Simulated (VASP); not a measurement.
# MgSi2P4 (a cell with a defect) in VASP: a series of runs

Runs on MgSi2P4 (a cell with a defect). Level: PBE. Tasks: single point.

Program: VASP 6.6.1. These are calculated values, not measurements. Logs are shortened: lines on timing, memory, paths and dates and some standing lists are left out, and cuts for length are marked.

**1. The structure**

The cell holds a defect, 7 atoms: a = 5.729 Å, b = 5.729 Å, c = 6.474 Å, α = 63.74°, β = 63.74°, γ = 90.00°.

**2. Single point, PBE**

INCAR reads:

```
SYSTEM = MgSi2P4
  PREC = Accurate
  ENCUT = 520
  EDIFF = 1E-6
  ISMEAR = 1
  SIGMA = 0.15
  LREAL = .False.
  LASPH = .True.
  NELM = 100
  ALGO = Normal
  ISIF = 2
  LWAVE = .False.
  LCHARG = .False.
  GGA = PE
  NBANDS = 24
```

KPOINTS reads:

```
regular mesh
0
Gamma
  3 3 3
  0 0 0
```

POSCAR reads:

```
MgSi2P4
1.0
    0.0000000000      5.7294450000      0.0000002800
    5.7294450000      0.0000000000      0.0000002800
    2.8647227500      2.8647227500     -5.0492007200
P Si Mg
4 2 1
Direct
    0.6629997430      0.1417803230      0.2346179705
    0.8556923814      0.8992974775      0.7661001624
    0.0989054699      0.6251005901      0.2346536152
    0.3748055552      0.3361306051      0.7660965395
   -0.0011807026      0.0012930099     -0.0010532360
    0.7482681240      0.2507351168      0.5000120652
    0.2478746767      0.7503334663      0.5008389287
```

Potentials or basis: VASP PAW PBE potentials, release 64 (P, Si, Mg).

On the command line:

```sh
> cat potpaw_PBE.64/P/POTCAR potpaw_PBE.64/Si/POTCAR potpaw_PBE.64/Mg/POTCAR > POTCAR
> mpirun -np 1 vasp_std > vasp.out
```

OUTCAR:

```text
SYSTEM = MgSi2P4
   PREC = Accurate
   ENCUT = 520
   EDIFF = 1E-6
   ISMEAR = 1
   LREAL = .False.
   LASPH = .True.
   NELM = 100
   ISIF = 2
   GGA = PE

 ion  position               nearest neighbor table
   1  0.663  0.142  0.235-   5 2.27   6 2.30   7 2.57
   2  0.856  0.899  0.766-   5 2.27   6 2.30   7 2.57
   3  0.099  0.625  0.235-   5 2.27   6 2.30   7 2.57
   4  0.375  0.336  0.766-   5 2.27   6 2.30   7 2.57
   5  0.999  0.001  0.999-   2 2.27   4 2.27   1 2.27   3 2.27
   6  0.748  0.251  0.500-   4 2.30   2 2.30   3 2.30   1 2.30
   7  0.248  0.750  0.501-   4 2.57   2 2.57   1 2.57   3 2.57

  LATTYP: Found a body centered tetragonal cell.
 ALAT       =     5.7294450000
 C/A-ratio  =     1.7625445397

  Lattice vectors:

 A1 = (  -2.8647227500,   2.8647222500,   5.0492010000)
 A2 = (   2.8647222500,  -2.8647227500,   5.0492010000)
 A3 = (   2.8647227500,   2.8647227500,  -5.0492007200)

Analysis of symmetry for initial positions (statically):
=====================================================================
 Subroutine PRICEL returns:
 Original cell was already a primitive cell.

 Routine SETGRP: Setting up the symmetry group for a
 body centered tetragonal supercell.

 Subroutine GETGRP returns: Found  1 space group operations
 (whereof  1 operations were pure point group operations)
 out of a pool of 16 trial point group operations.

The static configuration has the point symmetry C_1 .

Analysis of symmetry for dynamics (positions and initial velocities):
=====================================================================
 Subroutine PRICEL returns:
 Original cell was already a primitive cell.

 Routine SETGRP: Setting up the symmetry group for a
 body centered tetragonal supercell.

 Subroutine GETGRP returns: Found  1 space group operations
 (whereof  1 operations were pure point group operations)
 out of a pool of 16 trial point group operations.

The dynamic configuration has the point symmetry C_1 .

 Subroutine INISYM returns: Found  1 space group operations
 (whereof  1 operations are pure point group operations),
 and found     1 'primitive' translations

----------------------------------------------------------------------------------------

                                     Primitive cell

  volume of cell :     165.7478

  direct lattice vectors                    reciprocal lattice vectors
     0.000000000  5.729445000  0.000000280    -0.000000005  0.174536970  0.099025577
     5.729445000  0.000000000  0.000000280     0.174536970 -0.000000005  0.099025577
     2.864722750  2.864722750 -5.049200720     0.000000010  0.000000010 -0.198051137

  length of vectors
     5.729445000  5.729445000  6.473615742     0.200671919  0.200671919  0.198051137

  position of ions in fractional coordinates (direct lattice)
     0.662999743  0.141780323  0.234617970
     0.855692381  0.899297477  0.766100162
     0.098905470  0.625100590  0.234653615
     0.374805555  0.336130605  0.766096539
     0.998819297  0.001293010  0.998946764
     0.748268124  0.250735117  0.500012065
     0.247874677  0.750333466  0.500838929

  ion indices of the primitive-cell ions
   primitive index   ion index
                 1           1
                 2           2
                 3           3
                 4           4
                 5           5
                 6           6
                 7           7

----------------------------------------------------------------------------------------

 KPOINTS: regular mesh

Automatic generation of k-mesh.
 Grid dimensions read from file:
 generate k-points for:    3    3    3

 Generating k-lattice:

  Cartesian coordinates                     Fractional coordinates (reciprocal lattice)
    -0.000000002  0.058178990  0.033008526     0.333333333  0.000000000 -0.000000000
     0.058178990 -0.000000002  0.033008526     0.000000000  0.333333333 -0.000000000
     0.000000003  0.000000003 -0.066017046     0.000000000  0.000000000  0.333333333

  Length of vectors
     0.066890640  0.066890640  0.066017046

  Shift w.r.t. Gamma in fractional coordinates (k-lattice)
     0.000000000  0.000000000  0.000000000

 Subroutine IBZKPT returns following result:
 ===========================================

 Found     14 irreducible k-points:

 Following reciprocal coordinates:
            Coordinates               Weight
  0.000000  0.000000  0.000000      1.000000
  0.333333  0.000000  0.000000      2.000000
 -0.000000 -0.333333 -0.333333      2.000000
 -0.333333 -0.000000 -0.333333      2.000000
  0.000000  0.333333  0.000000      2.000000
  0.333333  0.333333  0.000000      2.000000
  0.333333 -0.333333 -0.333333      2.000000
 -0.333333 -0.333333  0.333333      2.000000
 -0.333333  0.333333 -0.333333      2.000000
 -0.333333  0.333333  0.000000      2.000000
  0.333333  0.333333  0.333333      2.000000
  0.000000  0.000000  0.333333      2.000000
 -0.333333  0.000000  0.333333      2.000000
 -0.000000  0.333333 -0.333333      2.000000
   k-points           NKPTS =     14   k-points in BZ     NKDIM =     14   number of bands    NBANDS=     24
   number of dos      NEDOS =    301   number of ions     NIONS =      7
   total plane-waves  NPLWV = 110592
   dimension x,y,z NGX =    48 NGY =   48 NGZ =   48
   dimension x,y,z NGXF=    96 NGYF=   96 NGZF=   96
   ions per type =               4   2   1
   NGX,Y,Z   is equivalent  to a cutoff of  13.93, 13.93, 12.33 a.u.
   NGXF,Y,Z  is equivalent  to a cutoff of  27.86, 27.86, 24.65 a.u.
 SYSTEM =  MgSi2P4
   PREC   = accura    normal or accurate (medium, high low for compatibility)
   ISTART =      0    job   : 0-new  1-cont  2-samecut
   ICHARG =      2    charge: 1-file 2-atom 10-const
   ISPIN  =      1    spin polarized calculation?
   LNONCOLLINEAR =      F non collinear calculations
   LSORBIT =      F    spin-orbit coupling
   LASPH  =      T    aspherical Exc in radial PAW
   ENCUT  =  520.0 eV  38.22 Ry    6.18 a.u.  10.65 10.65 12.04*2*pi/ulx,y,z
   NELM   =    100;   NELMIN=  2; NELMDL= -5     # of ELM steps
   EDIFF  = 0.1E-05   stopping-criterion for ELM
[... 8 lines left out ...]
   TEBEG  =    0.0;   TEEND  =   0.0 temperature during run
   PSTRESS=    0.0 pullay stress
   NELECT =      30.0000    total number of electrons
   NUPDOWN=      -1.0000    fix difference up-down
   EMIN   =  10.00;   EMAX   =-10.00  energy-range for DOS
   EFERMI =   0.00;   METHOD = LEGACY
   ISMEAR =     1;   SIGMA  =   0.15  broadening in eV -4-tet -1-fermi 0-gaus
   EFERMI_NEDOS =   21; number of points for ismear=-14 and -15
   IALGO  =     38    algorithm
   IMIX   =      4    mixing-type and parameters
     AMIX     =   0.40;   BMIX     =  1.00
     AMIX_MAG =   1.60;   BMIX_MAG =  1.00
  volume/ion in A,a.u.               =      23.68       159.79
  Fermi-wavevector in a.u.,A,eV,Ry     =   0.926046  1.749974 11.667834  0.857562
  Thomas-Fermi vector in A             =   2.051966
   LORBIT       =      0    0 simple, 1 ext, 2 COOP (PROOUT), +10 PAW based schemes
   GGA     = PE    functional components
   LHFCALC =     F    Hartree Fock is set to
   AEXX    =    0.0000 exact exchange contribution
   IVDW    =     0    specifies the selected vdW correction
   LEPSILON=     F    determine dielectric tensor
   LRPA    =     F    only Hartree local field effects (RPA)
 non-spin polarized calculation
 Methfessel and Paxton  Order N= 1 SIGMA  =   0.15
  energy-cutoff  :      520.00
  volume of cell :      165.75
 maximum number of plane-waves:      4484
 NGX is ok and might be reduce to    42
   NGX = 21   NGY = 21   NGZ = 25

 number of electron      30.0000001 magnetization

 Free energy of the ion-electron system (eV)
  ---------------------------------------------------
  ext. energy  EPLUGINS =         0.00000000
  ---------------------------------------------------
  free energy    TOTEN  =       -33.71697139 eV

  energy without entropy =      -33.72827810  energy(sigma->0) =      -33.72074029

 E-fermi :   3.0521     XC(G=0):  -8.6447

 val. band max:        2.9799021546   @ k =   0.3333   0.3333   0.0000
 cond. band min:       3.1094359730   @ k =  -0.3333   0.3333   0.0000
 fundamental gap:      0.1295338184
 Fermi energy:         3.0520898652

 k-point     1 :       0.0000    0.0000    0.0000
  band No.  band energies     occupation
      1      -9.0558      2.00000
      2      -6.3170      2.00000
      3      -6.3138      2.00000
      4      -6.0929      2.00000
      5      -4.9760      2.00000
      6      -1.3292      2.00000
[... 16 lines left out ...]
     23       8.7008      0.00000
     24       8.7264      0.00000

 k-point     2 :       0.3333    0.0000    0.0000
  band No.  band energies     occupation
      1      -8.7005      2.00000
      2      -7.1823      2.00000
      3      -6.4357      2.00000
      4      -6.2717      2.00000
      5      -4.0699      2.00000
      6      -1.8341      2.00000
[... 16 lines left out ...]
     23       8.5985      0.00000
     24       8.6715      0.00000

 k-point     3 :      -0.0000   -0.3333   -0.3333
  band No.  band energies     occupation
      1      -8.7006      2.00000
      2      -7.1824      2.00000
      3      -6.4345      2.00000
      4      -6.2723      2.00000
      5      -4.0707      2.00000
      6      -1.8342      2.00000
[... 16 lines left out ...]
     23       8.6113      0.00000
     24       8.6744      0.00000
[... 244 lines left out ...]
 k-point    13 :      -0.3333    0.0000    0.3333
  band No.  band energies     occupation
      1      -8.2635      2.00000
      2      -7.7896      2.00000
      3      -6.6488      2.00000
      4      -6.3048      2.00000
      5      -3.2845      2.00000
      6      -2.2336      2.00000
[... 16 lines left out ...]
     23       8.3591      0.00000
     24       8.8041      0.00000

 k-point    14 :      -0.0000    0.3333   -0.3333
  band No.  band energies     occupation
      1      -8.2641      2.00000
      2      -7.7887      2.00000
      3      -6.6500      2.00000
      4      -6.3037      2.00000
      5      -3.2857      2.00000
      6      -2.2328      2.00000
[... 16 lines left out ...]
     23       8.3548      0.00000
     24       8.8119      0.00000

------------------------ aborting loop because EDIFF is reached ----------------------------------------

  FORCE on cell =-STRESS in cart. coord.  units (eV):
  Direction    XX          YY          ZZ          XY          YZ          ZX
  --------------------------------------------------------------------------------------
  -------------------------------------------------------------------------------------
  Total       -2.5648139     -2.5762130     -3.5298037      0.0219633      0.0006035     -0.0004500
  in kB      -24.7924062    -24.9025937    -34.1203413      0.2123055      0.0058340     -0.0043499
  external PRESSURE =     -27.9384470 kB  Pullay stress =       0.0000000 kB

 VOLUME and BASIS-vectors are now :
 -----------------------------------------------------------------------------
  energy-cutoff  :      520.00
  volume of cell :      165.75
      direct lattice vectors                 reciprocal lattice vectors
     0.000000000  5.729445000  0.000000280    -0.000000005  0.174536970  0.099025577
     5.729445000  0.000000000  0.000000280     0.174536970 -0.000000005  0.099025577
     2.864722750  2.864722750 -5.049200720     0.000000010  0.000000010 -0.198051137

 POSITION                                       TOTAL-FORCE (eV/Angst)
 -----------------------------------------------------------------------------------
      1.48444      4.47074     -1.18463         0.014875     -0.005138      0.010866
      7.34714      7.09731     -3.86819        -0.013955     -0.008372     -0.012591
      4.25370      1.23889     -1.18481        -0.014458      0.005699      0.011161
      4.12050      4.34208     -3.86817         0.013333      0.008059     -0.013258
      2.86911      8.58439     -5.04388        -0.000024     -0.000069     -0.010448
      2.86897      5.71956     -2.52466         0.000254      0.000128      0.009906
      5.73376      2.85495     -2.52884        -0.000026     -0.000307      0.004364
 -----------------------------------------------------------------------------------
    total drift:                                0.000015      0.000049      0.000100

  FREE ENERGIE OF THE ION-ELECTRON SYSTEM (eV)
  ---------------------------------------------------
  free  energy   TOTEN  =       -33.7169713888 eV

  energy  without entropy=      -33.7282780989  energy(sigma->0) =      -33.72074029
```

Wall time 44 s (1 thread of AMD EPYC 9R45 (Zen 5), shared host); peak memory 0.3 GiB.

What came out:

| Quantity | Value |
| --- | --- |
| Free energy | -33.7170 eV |
| Pressure | -2.8 GPa |
| Largest force | 0.021 eV/Å |
| Band gap on the k mesh | none (metal or under the smearing width) |

Forces on the atoms (eV/Å):
```
P    0.015 -0.005  0.011
P   -0.014 -0.008 -0.013
P   -0.014  0.006  0.011
P    0.013  0.008 -0.013
Si   0.000  0.000 -0.010
Si   0.000  0.000  0.010
Mg   0.000  0.000  0.004
```

Caveat: the k mesh is coarse (spacing up to 0.42 Å⁻¹), so the values aren't converged.

**3. Single point, PBE**

INCAR reads:

```
PREC     = Accurate       # precision mode
ENCUT    = 520            # plane-wave cutoff, eV
EDIFF    = 1E-6           # SCF threshold, eV
ISMEAR   = 1              # smearing method
SIGMA    = 0.15           # smearing width, eV
LREAL    = False          # projectors in reciprocal space
LASPH    = True           # aspherical terms in the spheres
NELM     = 100            # most SCF steps
ALGO     = Fast           # electronic algorithm
ISIF     = 2              # what is computed and relaxed
LWAVE    = False          # write WAVECAR
LCHARG   = False          # write CHGCAR
GGA      = PE             # functional
NBANDS   = 24             # bands
```

KPOINTS reads:

```
regular mesh
0
Gamma
  3 3 3
```

POSCAR reads:

```
MgSi2P4
1.0
    0.0000000000      5.7294450000      0.0000002800
    5.7294450000      0.0000000000      0.0000002800
    2.8647227500      2.8647227500     -5.0492007200
P Si Mg
4 2 1
Direct
    0.7271008280      0.0059678038      0.2863239719
    0.8697773929      0.8932950286      0.7365760840
   -0.0242403068      0.6927092406      0.2887516793
    0.3897687093      0.3446191355      0.7446834488
    0.0450208934      0.0389847066     -0.0964410019
    0.7463294725      0.2389660193      0.5045145593
    0.2757038485      0.7492689146      0.4534141964
```

Potentials or basis: VASP PAW PBE potentials, release 64 (P, Si, Mg).

On the command line:

```sh
> cat potpaw_PBE.64/P/POTCAR potpaw_PBE.64/Si/POTCAR potpaw_PBE.64/Mg/POTCAR > POTCAR
> mpirun -np 1 vasp_std > vasp.out
```

OUTCAR:

```text
PREC = Accurate
   ENCUT = 520
   EDIFF = 1E-6
   ISMEAR = 1
   LREAL = False
   LASPH = True
   NELM = 100
   ISIF = 2
   GGA = PE

 ion  position               nearest neighbor table
   1  0.727  0.006  0.286-   5 2.25   3 2.29   6 2.37   7 2.48
   2  0.870  0.893  0.737-   5 2.15   6 2.23   7 2.65
   3  0.976  0.693  0.289-   5 2.25   1 2.29   6 2.37   7 2.47
   4  0.390  0.345  0.745-   5 2.15   6 2.23   7 2.56
   5  0.045  0.039  0.904-   2 2.15   4 2.15   3 2.25   1 2.25
   6  0.746  0.239  0.505-   4 2.23   2 2.23   1 2.37   3 2.37
   7  0.276  0.749  0.453-   3 2.47   1 2.48   4 2.56   2 2.65

  LATTYP: Found a body centered tetragonal cell.
 ALAT       =     5.7294450000
 C/A-ratio  =     1.7625445397

  Lattice vectors:

 A1 = (  -2.8647227500,   2.8647222500,   5.0492010000)
 A2 = (   2.8647222500,  -2.8647227500,   5.0492010000)
 A3 = (   2.8647227500,   2.8647227500,  -5.0492007200)

Analysis of symmetry for initial positions (statically):
=====================================================================
[... 178 lines left out ...]
 fundamental gap:      1.1690709070
 Fermi energy:         3.3683994927

 k-point     1 :       0.0000    0.0000    0.0000
  band No.  band energies     occupation
      1      -9.9560      2.00000
      2      -6.9933      2.00000
      3      -6.4072      2.00000
      4      -5.5786      2.00000
      5      -5.2720      2.00000
      6      -1.9359      2.00000
[... 367 lines left out ...]
     23       8.3951      0.00000
     24       8.7996      0.00000

------------------------ aborting loop because EDIFF is reached ----------------------------------------

  FORCE on cell =-STRESS in cart. coord.  units (eV):
  Direction    XX          YY          ZZ          XY          YZ          ZX
  --------------------------------------------------------------------------------------
  -------------------------------------------------------------------------------------
  Total       -3.1880914      4.4650141      4.9444775      5.2617683     -0.0061133      0.2277472
  in kB      -30.8172287     43.1604190     47.7950827     50.8621285     -0.0590929      2.2014853
  external PRESSURE =      20.0460910 kB  Pullay stress =       0.0000000 kB

 VOLUME and BASIS-vectors are now :
 -----------------------------------------------------------------------------
  energy-cutoff  :      520.00
  volume of cell :      165.75
      direct lattice vectors                 reciprocal lattice vectors
     0.000000000  5.729445000  0.000000280    -0.000000005  0.174536970  0.099025577
     5.729445000  0.000000000  0.000000280     0.174536970 -0.000000005  0.099025577
     2.864722750  2.864722750 -5.049200720     0.000000010  0.000000010 -0.198051137

 POSITION                                       TOTAL-FORCE (eV/Angst)
 -----------------------------------------------------------------------------------
      0.85443      4.98612     -1.44571         0.090459     -0.123012      0.156314
      7.22817      7.09343     -3.71912         0.045709      0.053247      0.047534
      4.79603      6.41776     -1.45796        -0.173164      0.144217      0.163007
      4.10779      4.36647     -3.76006        -0.078523      0.020262     -0.024060
      2.81181      2.84639     -4.56225        -0.027114      0.005094     -0.158513
      2.81444      5.72135     -2.54740        -0.037806     -0.011347      0.084705
      5.59180      2.87854     -2.28938         0.180438     -0.088462     -0.268987
 -----------------------------------------------------------------------------------
    total drift:                                0.000062      0.000045      0.000466

  FREE ENERGIE OF THE ION-ELECTRON SYSTEM (eV)
  ---------------------------------------------------
  free  energy   TOTEN  =       -34.0697926181 eV

  energy  without entropy=      -34.0723694439  energy(sigma->0) =      -34.07065156
```

stdout:

```text
POSCAR found type information on POSCAR P SiMg
 POSCAR found :  3 types and       7 ions
 scaLAPACK will be used
 LDA part: xc-table for (Slater+PW92), standard interpolation
 POSCAR, INCAR and KPOINTS ok, starting setup
 FFT: planning ... GRIDC
 FFT: planning ... GRID_SOFT
 FFT: planning ... GRID
 WAVECAR not read
 entering main loop
```

It took 49 s on 1 thread of AMD EPYC 9R45 (Zen 5), shared host; peak memory 0.31 GiB.

Results:

```
Free energy            : -34.0698 eV
Pressure               : 2.0 GPa
Largest force          : 0.336 eV/Å
Band gap on the k mesh : 1.17 eV, direct
```

Forces in eV/Å, atoms in the order of the input:
```
P    0.090 -0.123  0.156
P    0.046  0.053  0.048
P   -0.173  0.144  0.163
P   -0.079  0.020 -0.024
Si  -0.027  0.005 -0.159
Si  -0.038 -0.011  0.085
Mg   0.180 -0.088 -0.269
```

Stress tensor (GPa, compression positive):
```
-3.08  5.09  0.22
 5.09  4.32 -0.01
 0.22 -0.01  4.78
```

Caveat: the k mesh is coarse (spacing up to 0.42 Å⁻¹), so the values aren't converged. Expect the measured gap to be larger: semilocal functionals such as PBE lack the derivative discontinuity.

[end of part 1 of 2]
